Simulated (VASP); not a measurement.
Write the native input for VASP 6.6.1 that does the following.

```yaml
Task: single point
Functional: PBE
Dispersion: rVV10
Potentials_or_basis: VASP PAW PBE potentials, release 64 (Ba_sv, Cu_pv, Cl, Na_pv, O)
Cutoff: 520 eV
k_mesh: 5 × 5 × 3
Occupations: gaussian, width 0.05 eV
Spin: spin-orbit coupling, no magnetisation
Further_INCAR_settings: ALGO = Fast; EDIFF = 1e-06; NBANDS = 69
```

The structure of BaNaCuClO2 lies in POSCAR:

```
BaNaCuClO2
1.0
    3.8032556331      0.0000000000      0.0000000000
    0.0000000000      3.8032556331      0.0000000000
    0.0000000000      0.0000000000      6.8026566734
Ba Cu Cl Na O
1 1 1 1 2
Direct
    0.0000000000      0.0000000000      0.4799700000
    0.5000000000      0.5000000000      0.2148610000
    0.5000000000      0.5000000000      0.7423820000
    0.0000000000      0.0000000000      0.0292720000
    0.5000000000      0.0000000000      0.2347970000
    0.0000000000      0.5000000000      0.2347970000
```

The cell comes from a database or a generator and needn't be the stable form of this composition.

The cell isn't the ideal one: volume scaled by 0.88.

These files were run (other wordings do the same):

INCAR

```
SYSTEM = BaNaCuClO2
  PREC = Accurate
  ENCUT = 520
  EDIFF = 1E-6
  ISMEAR = 0
  SIGMA = 0.05
  LREAL = .False.
  LASPH = .True.
  NELM = 100
  ALGO = Fast
  ISIF = 2
  LWAVE = .False.
  LCHARG = .False.
  LNONCOLLINEAR = .True.
  MAGMOM = 0 0 0 0 0 0 0 0 0 0 0 0 0 0 0 0 0 0
  LORBIT = 11
  LSORBIT = .True.
  GGA_COMPAT = .False.
  LMAXMIX = 4
  GGA = PE
  LUSE_VDW = .True.
  IVDW_NL = 2
  BPARAM = 10.0
  CPARAM = 0.0093
  NBANDS = 69
```

KPOINTS

```
Automatic mesh
0
Gamma
  5 5 3
  0 0 0
```

Potentials or basis: VASP PAW PBE potentials, release 64 (Ba_sv, Cu_pv, Cl, Na_pv, O).

Run with:

```console
$ cat potpaw_PBE.64/Ba_sv/POTCAR potpaw_PBE.64/Cu_pv/POTCAR potpaw_PBE.64/Cl/POTCAR potpaw_PBE.64/Na_pv/POTCAR potpaw_PBE.64/O/POTCAR > POTCAR
$ mpirun -np 1 vasp_ncl > vasp.out
```

It gave:

| Property | Result |
| --- | --- |
| Pressure | 9.8 GPa |
| Largest force | 1.286 eV/Å |
| Valence electrons inside the program's atomic spheres | Ba 8.10; Cu 15.32; Cl 5.15; Na 6.05; O 5.02 |

Caveat: the run has no spin polarisation.

Wall time 8.5 min on 1 thread of Intel(R) Xeon(R) 6975P-C (Granite Rapids) (shared host), peak memory 0.75 GiB.
